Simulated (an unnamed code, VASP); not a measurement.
## Cross-check of Te2Mo between VASP and the unnamed code

Aim: how closely do two programs agree when they are given the same cell, functional and k mesh? The cell is taken from a series of runs on this material, whose earlier steps may have relaxed, scaled, displaced or heated it; both programs get it as it stands.

Calculated with the unnamed code; plane waves, with VASP 6.6.1 beside it; LDA.

In doubt: the program warns that the response may not be converged on this k-mesh, which bears on the force constants and all frequencies.

## (1) Starting point

Symmetry: P6_3/mmc, No. 194, hexagonal system. Conventional cell: a = 3.460 Å, b = 3.460 Å, c = 13.606 Å, α = 90.00°, β = 90.00°, γ = 120.00°. Nearest to Mo lie 6 Te at 2.69 Å. Te has 3 Mo at 2.69 Å nearest. Farther neighbours and most contacts between anions are not listed.

## (2) the unnamed code: zone-centre phonons, LDA

The unnamed code runs on its PAW soft_1 files.

Second derivatives magnify differences that forces hide, and they need a tight electronic threshold.

Contents of input.yaml:

```yaml
crystal:
  lattice:
    - [3.4596561549, 0.0, 0.0]
    - [-1.7298280774, 2.9961501185, 0.0]
    - [0.0, 0.0, 13.6064262065]
  atoms:
    - { symbol: Mo, position: [0.3333333333, 0.6666666667, 0.25] }
    - { symbol: Mo, position: [0.6666666667, 0.3333333333, 0.75] }
    - { symbol: Te, position: [0.3333333333, 0.6666666667, 0.6178385394] }
    - { symbol: Te, position: [0.6666666667, 0.3333333333, 0.1178385394] }
    - { symbol: Te, position: [0.3333333333, 0.6666666667, 0.8821614606] }
    - { symbol: Te, position: [0.6666666667, 0.3333333333, 0.3821614606] }
kpoints:
  mp_grid: { grid: [9, 9, 2] }
hamiltonian:
  xc: lda
  pseudopotentials: { kind: paw, paw: { folder: soft_1 }, xc_functional: pbe }
scf:
  occupations: { method: fixed }
output:
  eigenvalues: true
phonons:
  method: dfpt
  dielectric: true
  rigid_motions: translations
```

Started as:

```console
$ dft run input.yaml --threads 8 --pin off --max-ram 16384MiB --backend cpu --events-out ev --progress --plain --runs-dir out
```

Numbers of over 12 decimals in the logs are rounded to 6 here.

What it wrote:

```text
Engine: dft, aarch64-unknown-linux-gnu
Pseudopotentials: kind: paw
Pseudopotential: Mo, paw, valence charge 14, recommended cutoff 420 eV (normal), soft_1/Mo.paw
Pseudopotential: Te, paw, valence charge 16, recommended cutoff 420 eV (normal), soft_1/Te.paw
Functional definition: SPW92
  exchange = slater_x
  correlation = pw_c
Crystal: 6 atoms, lattice volume = 141.039 Å³
Basis set: ecut = 420 eV, 2763 PW (Γ), exchange–correlation on 48×48×192 points (8 copies of the dense FFT grid, shifted against one another)
Bands: 56, of which v1, the nominal top of the filled ones, is band 46 counted from 1 (45 counted from 0)
Symmetry: 24 space group operations
k-points: 50 of 162 (irreducible under 2 space group operations, time reversal used)
Non-local potential: Mo, projectors of the file, l = 0: 3, l = 1: 2, l = 2: 2, l = 3: 1
Non-local potential: Te, projectors of the file, l = 0: 2, l = 1: 2, l = 2: 2, l = 3: 1
PAW form: soft (Blöchl's): semilocal exchange-correlation on the pseudo side does not see the compensation charge
PAW frozen core: Mo, regenerated for the run's functional, and the local potential with it (the file was generated under x = pbe(κ = 0.804, μ = 0.219515), c = pbe(β = 0.066725))
PAW frozen core: Te, regenerated for the run's functional, and the local potential with it (the file was generated under x = pbe(κ = 0.804, μ = 0.219515), c = pbe(β = 0.066725))
PAW one-centre angular grid: Mo, 590 points (default); XC on 64 Gauss nodes
PAW one-centre angular grid: Te, 590 points (default); XC on 64 Gauss nodes
Initial density: superposition of atomic densities (chi_scale 0.1, normalization cell, long waves kept (reshape's long-wave potential 0.01 eV rms))
Initial wavefunctions: pseudopotential atomic-orbital guess
Functional: x = slater, c = lda
SCF iter   1: F=—  HF=-36998.212035 eV  |F-HF|=—  |Δ(HF+E_count)|=         —  Δρ=5.60e-2  dr2=6.10e0  ethr=3.10e-3  ⟨swp⟩=5.0  Hψ=9111  notcnv=0  defer=344
preconditioner: auto → Resta (q_TF=auto, 2.541 Å⁻¹)  ε∞=6.4  [insulator: Δε(μ)=0.661 eV  Ē_g=8.085 eV  n_scr=52 (ndim 8)  ℏωp=18.8 eV  f_vac=0.001  ε∞_Penn≈6.4]
SCF iter   2: F=—  HF=-36996.984871 eV  |F-HF|=—  |Δ(HF+E_count)|=    1.23e0  Δρ=2.08e-2  dr2=2.21e0  ethr=3.10e-3  ⟨swp⟩=3.0  Hψ=4929  notcnv=0  defer=363
SCF iter   3: F=—  HF=-36996.711316 eV  |F-HF|=—  |Δ(HF+E_count)|=   2.74e-1  Δρ=1.37e-2  dr2=3.76e-1  ethr=2.40e-3  ⟨swp⟩=2.0  Hψ=3029  notcnv=0  defer=353
SCF iter   4: F=—  HF=-36996.601925 eV  |F-HF|=—  |Δ(HF+E_count)|=   1.09e-1  Δρ=2.16e-3  dr2=1.03e-2  ethr=4.08e-4  ⟨swp⟩=2.1  Hψ=3714  notcnv=0  defer=383
SCF iter   5: F=—  HF=-36996.600226 eV  |F-HF|=—  |Δ(HF+E_count)|=   1.70e-3  Δρ=6.02e-4  dr2=8.44e-4  ethr=1.12e-5  ⟨swp⟩=2.3  Hψ=3602  notcnv=0  defer=397
SCF iter   6: F=—  HF=-36996.600136 eV  |F-HF|=—  |Δ(HF+E_count)|=   9.01e-5  Δρ=1.67e-4  dr2=7.63e-5  ethr=9.18e-7  ⟨swp⟩=2.0  Hψ=3546  notcnv=0  defer=397
SCF iter   7: F=—  HF=-36996.600138 eV  |F-HF|=—  |Δ(HF+E_count)|=   1.72e-6  Δρ=4.22e-5  dr2=2.85e-6  ethr=8.30e-8  ⟨swp⟩=3.0  Hψ=4942  notcnv=0  defer=278
SCF iter   8: F=—  HF=-36996.600134 eV  |F-HF|=—  |Δ(HF+E_count)|=   3.73e-6  Δρ=1.22e-5  dr2=2.20e-7  ethr=3.10e-9  ⟨swp⟩=3.0  Hψ=4918  notcnv=0  defer=134
SCF iter   9: F=—  HF=-36996.600134 eV  |F-HF|=—  |Δ(HF+E_count)|=   2.31e-9  Δρ=3.39e-6  dr2=1.13e-8  ethr=2.39e-10  ⟨swp⟩=2.0  Hψ=4863  notcnv=0  defer=134
SCF iter  10: F=—  HF=-36996.600134 eV  |F-HF|=—  |Δ(HF+E_count)|=  6.55e-10  Δρ=7.13e-7  dr2=9.60e-10  ethr=1.23e-11  ⟨swp⟩=2.0  Hψ=4865  notcnv=0  defer=134
SCF iter  11: F=-36996.600134 eV  HF=-36996.600134 eV  |F-HF|=0.00e0  |Δ(HF+E_count)|=  2.18e-11  Δρ=1.33e-7  dr2=2.50e-11  ethr=1.00e-12  ⟨swp⟩=15.2  Hψ=17998  notcnv=0
SCF 1 converged in 11 iterations: F = -36996.600134 eV  dr2 = 2.50e-11
  greatest PAW one-centre occupation: 0.999 electrons in one spin orbital (limit 2), on the Te atom at site 5 (counted from 0), in its partial waves of l = 2
NSCF: frozen V_eff on 4 k-points
DFPT response loops at Γ: preconditioner auto → Resta (q_TF=auto, 2.541 Å⁻¹)  ε∞=9.6 (no band partly filled); β = 1.00, the filter's whole step (`scf.mixing.beta` (0.50) is not read by the response loops at its default; to damp them type it under 1.00, their step now; it binds the ground state too); Broyden in place of MSR1
── the response to a field inside a basis, on 14×14×4 k-points: an SCF that follows is theirs, and a resumed run solves both again ──
Bands: 47, of which v1, the nominal top of the filled ones, is band 46 counted from 1 (45 counted from 0)
k-points: 112 of 784 (irreducible under 8 space group operations)
Initial density: handed on by an earlier stage of this run
Initial wavefunctions: pseudopotential atomic-orbital guess (no wavefunctions were taken with the density)
Eigensolver: Dense (112 Hₖ)
SCF iter   1: F=—  HF=-36996.235629 eV  |F-HF|=—  |Δ(HF+E_count)|=         —  Δρ=3.96e-4  dr2=1.37e-4  ethr=1.00e-1
preconditioner: auto → Resta (q_TF=auto, 2.541 Å⁻¹)  ε∞=10.9  [insulator: Δε(μ)=0.610 eV  Ē_g=5.962 eV  n_scr=52 (ndim 8)  ℏωp=18.8 eV  f_vac=0.008  ε∞_Penn≈10.9]
SCF iter   2: F=—  HF=-36996.235612 eV  |F-HF|=—  |Δ(HF+E_count)|=   1.72e-5  Δρ=2.29e-4  dr2=5.75e-5  ethr=1.48e-7
SCF iter   3: F=—  HF=-36996.235604 eV  |F-HF|=—  |Δ(HF+E_count)|=   7.49e-6  Δρ=5.57e-5  dr2=6.14e-6  ethr=6.25e-8
SCF iter   4: F=—  HF=-36996.235603 eV  |F-HF|=—  |Δ(HF+E_count)|=   1.02e-6  Δρ=3.43e-5  dr2=5.28e-6  ethr=6.67e-9
SCF iter   5: F=—  HF=-36996.235603 eV  |F-HF|=—  |Δ(HF+E_count)|=   5.72e-7  Δρ=7.87e-6  dr2=1.05e-7  ethr=5.74e-9
SCF iter   6: F=-36996.235603 eV  HF=-36996.235603 eV  |F-HF|=2.59e-9  |Δ(HF+E_count)|=   1.93e-8  Δρ=1.97e-6  dr2=1.08e-8  ethr=1.14e-10
SCF 1 converged in 6 iterations: F = -36996.235603 eV  dr2 = 1.08e-8
  greatest PAW one-centre occupation: 0.999 electrons in one spin orbital (limit 2), on the Te atom at site 3 (counted from 0), in its partial waves of l = 2
DFPT response loops at Γ: preconditioner auto → Resta (q_TF=auto, 2.541 Å⁻¹)  ε∞=9.9 (no band partly filled); β = 1.00, the filter's whole step (`scf.mixing.beta` (0.50) is not read by the response loops at its default; to damp them type it under 1.00, their step now; it binds the ground state too); Broyden in place of MSR1
WARN: field response: ε∞ stands inside a basis, on 14×14×4 points; the force constants stand on the 9×9×2 k-mesh, whose period is 11.68 times the interband length at k = (0.1111, 0.2222, 0.0000), direct gap 1.511 eV, under 14: take them and everything formed from them as unconverged, and compare with a denser kpoints.mp_grid
SCF converged after 11 iterations
Free energy (F): -36996.600134 eV
Harris-Foulkes:  -36996.600134 eV  (|F-HF|=0.00e0)
Internal energy: -36996.600134 eV  (E = F + TS)
E sigma→0 (E₀):  -36996.600134 eV
Fermi energy:    13.265927 eV
--- Per-component energies (eV) ---
  E_band       = -1074.448740
  E_kinetic    = 1547.941303
  E_local      = -8332.656331  (includes V_loc(G=0)·N_el)
  E_nonlocal   = 598.389901
  E_hartree    = 3946.228702
  E_xc         = -842.009796
  E_vxc        = -853.756583  (∫ρ·V_xc dr)
  E_paw        = -24279.484699  (= ΣΔE_a)
  E_vpaw       = -1926.824999  (= ΣTr[D̂ρ^β])
  E_aug_tail   = 0.000402  (compensation charges beyond the density's cutoff)
  E_ewald      = -9638.669815
  E_core_change = 3.660200  (= ΣΔE_core)
  E_smearing   = -0.000000  (= −TS)
  E_closure    = 0.000000  (closes the sum)
  Σ components = -36996.600134   (vs F -36996.600134, Δ=0.00e0)
--- Band table (eV; the first three rows and the last of 50) ---
  k-point 0: bands = [... 42 lower, 12.2258, 12.2258, 13.0850, 13.2659, 16.2507, 16.2507, 16.4325, 16.4325, ... 6 higher]
  k-point 1: bands = [... 42 lower, 12.2023, 12.2023, 13.2170, 13.2170, 16.2934, 16.2934, 16.2934, 16.2934, ... 6 higher]
  k-point 2: bands = [... 42 lower, 12.0515, 12.1600, 13.0553, 13.2657, 15.7138, 15.7216, 15.7977, 15.8813, ... 6 higher]
  k-point 49: bands = [... 42 lower, 11.6947, 11.6947, 12.6023, 12.6023, 14.3029, 14.3029, 14.9231, 14.9231, ... 6 higher]
--- Phonons (Γ-DFPT): 4 representative perturbations + reference, on 50 of 162 k-points (Σ response iterations 13) ---
  k mesh reduced under 2 symmetry operations, with k and −k counted as one. Each operation leaves every solved perturbation unchanged. A smaller set is not considered because the run solves the response to a homogeneous field
  ASR residual: 2.484e-4 → 0.000e0 eV/Å²; symmetrization residual: 4.226e-5 eV/Å²
  ASR residual per site (eV/Å²): 2.48e-4 2.48e-4 8.65e-5 8.65e-5 8.65e-5 8.65e-5
  Γ frequencies (cm⁻¹): 0.00 0.00 0.00 31.65 31.65 45.20 119.68 119.68 122.41 122.41 175.03 180.14 240.69 240.69 240.79 240.79 291.02 297.83
  ε∞ (high-frequency dielectric tensor):
       20.398475     0.000000     0.000000
        0.000000    20.398475     0.000000
        0.000000     0.000000    12.958445
  ε⁰ (static dielectric tensor: ions relaxed, cell fixed):
       22.267209     0.000000     0.000000
        0.000000    22.267209    -0.000000
        0.000000    -0.000000    13.421113
  ε⁰ − ε∞ (ionic part):
        1.868734     0.000000    -0.000000
        0.000000     1.868734    -0.000000
       -0.000000    -0.000000     0.462669
  softest optical mode at Γ: 31.65 cm⁻¹; the repairs (sum rule, projections) moved no ω² at Γ by more than (1.69 cm⁻¹)²
  Born effective charges Z* (e; rows j = field, columns β = displacement):
    site 0:
        -3.28918   -0.00000   -0.00000
        -0.00000   -3.28918    0.00000
        -0.00000   -0.00000   -1.97885
    site 1:
        -3.28918   -0.00000   -0.00000
        -0.00000   -3.28918    0.00000
        -0.00000   -0.00000   -1.97885
    site 2:
         1.64459    0.00000   -0.00000
         0.00000    1.64459   -0.00000
         0.00000    0.00000    0.98943
    site 3:
         1.64459    0.00000    0.00000
         0.00000    1.64459    0.00000
         0.00000   -0.00000    0.98943
    site 4:
         1.64459    0.00000    0.00000
         0.00000    1.64459    0.00000
         0.00000   -0.00000    0.98943
    site 5:
[...]
Z* charge neutrality: 1.966e-2 e pre-enforcement
  solved inside a basis spanned on kpoints, on 14×14×4 k-points, its susceptibility summed on 16×16×4: ε∞ is read to err by 9.5e-2, Z* by 3.2e-2 e (field_mesh: kpoints solves on kpoints); Z* is corrected for what the basis lacks
  optical modes at Γ without the LO–TO term, one row a degenerate level:
      ω (cm⁻¹)  modes    IR ((D/Å)²/amu)
[...]
optical modes at Γ + LO–TO along q̂ = [1.0000, 0.0000, 0.0000]:
      ω (cm⁻¹)  modes    IR ((D/Å)²/amu)
[...]
optical modes at Γ + LO–TO along q̂ = [0.0000, 1.0000, 0.0000]:
      ω (cm⁻¹)  modes    IR ((D/Å)²/amu)
[...]
optical modes at Γ + LO–TO along q̂ = [0.0000, 0.0000, 1.0000]:
      ω (cm⁻¹)  modes    IR ((D/Å)²/amu)
[...]
119.68      2             0.0000
        122.41      2             0.0000
        175.03      1             0.0000
        180.14      1             0.0000
        240.69      2            14.3174
        240.79      2             0.0000
        296.17      1             2.5911
        297.83      1             0.0000
```

Run time: 2.7 min. Hardware: 8 threads of Arm Neoverse N1, shared host; peak memory 2.1 GiB.

(Continued in part 2 of 3.)

[Lines on the potential files, build, host, timing and source positions are cut from VASP's logs without a mark.]

[Logs are printed without paths, hosts, clocks, repeated set-up lines and the standing remarks that a program may print on its own settings, such as how far it seeks lower states.]

[Hosts, paths, dates, database ids (printed as entryN), source tags and the programs' standing remarks are cut or masked in the printed files.]

[VASP runs that did not converge can be left out without a line of their own.]
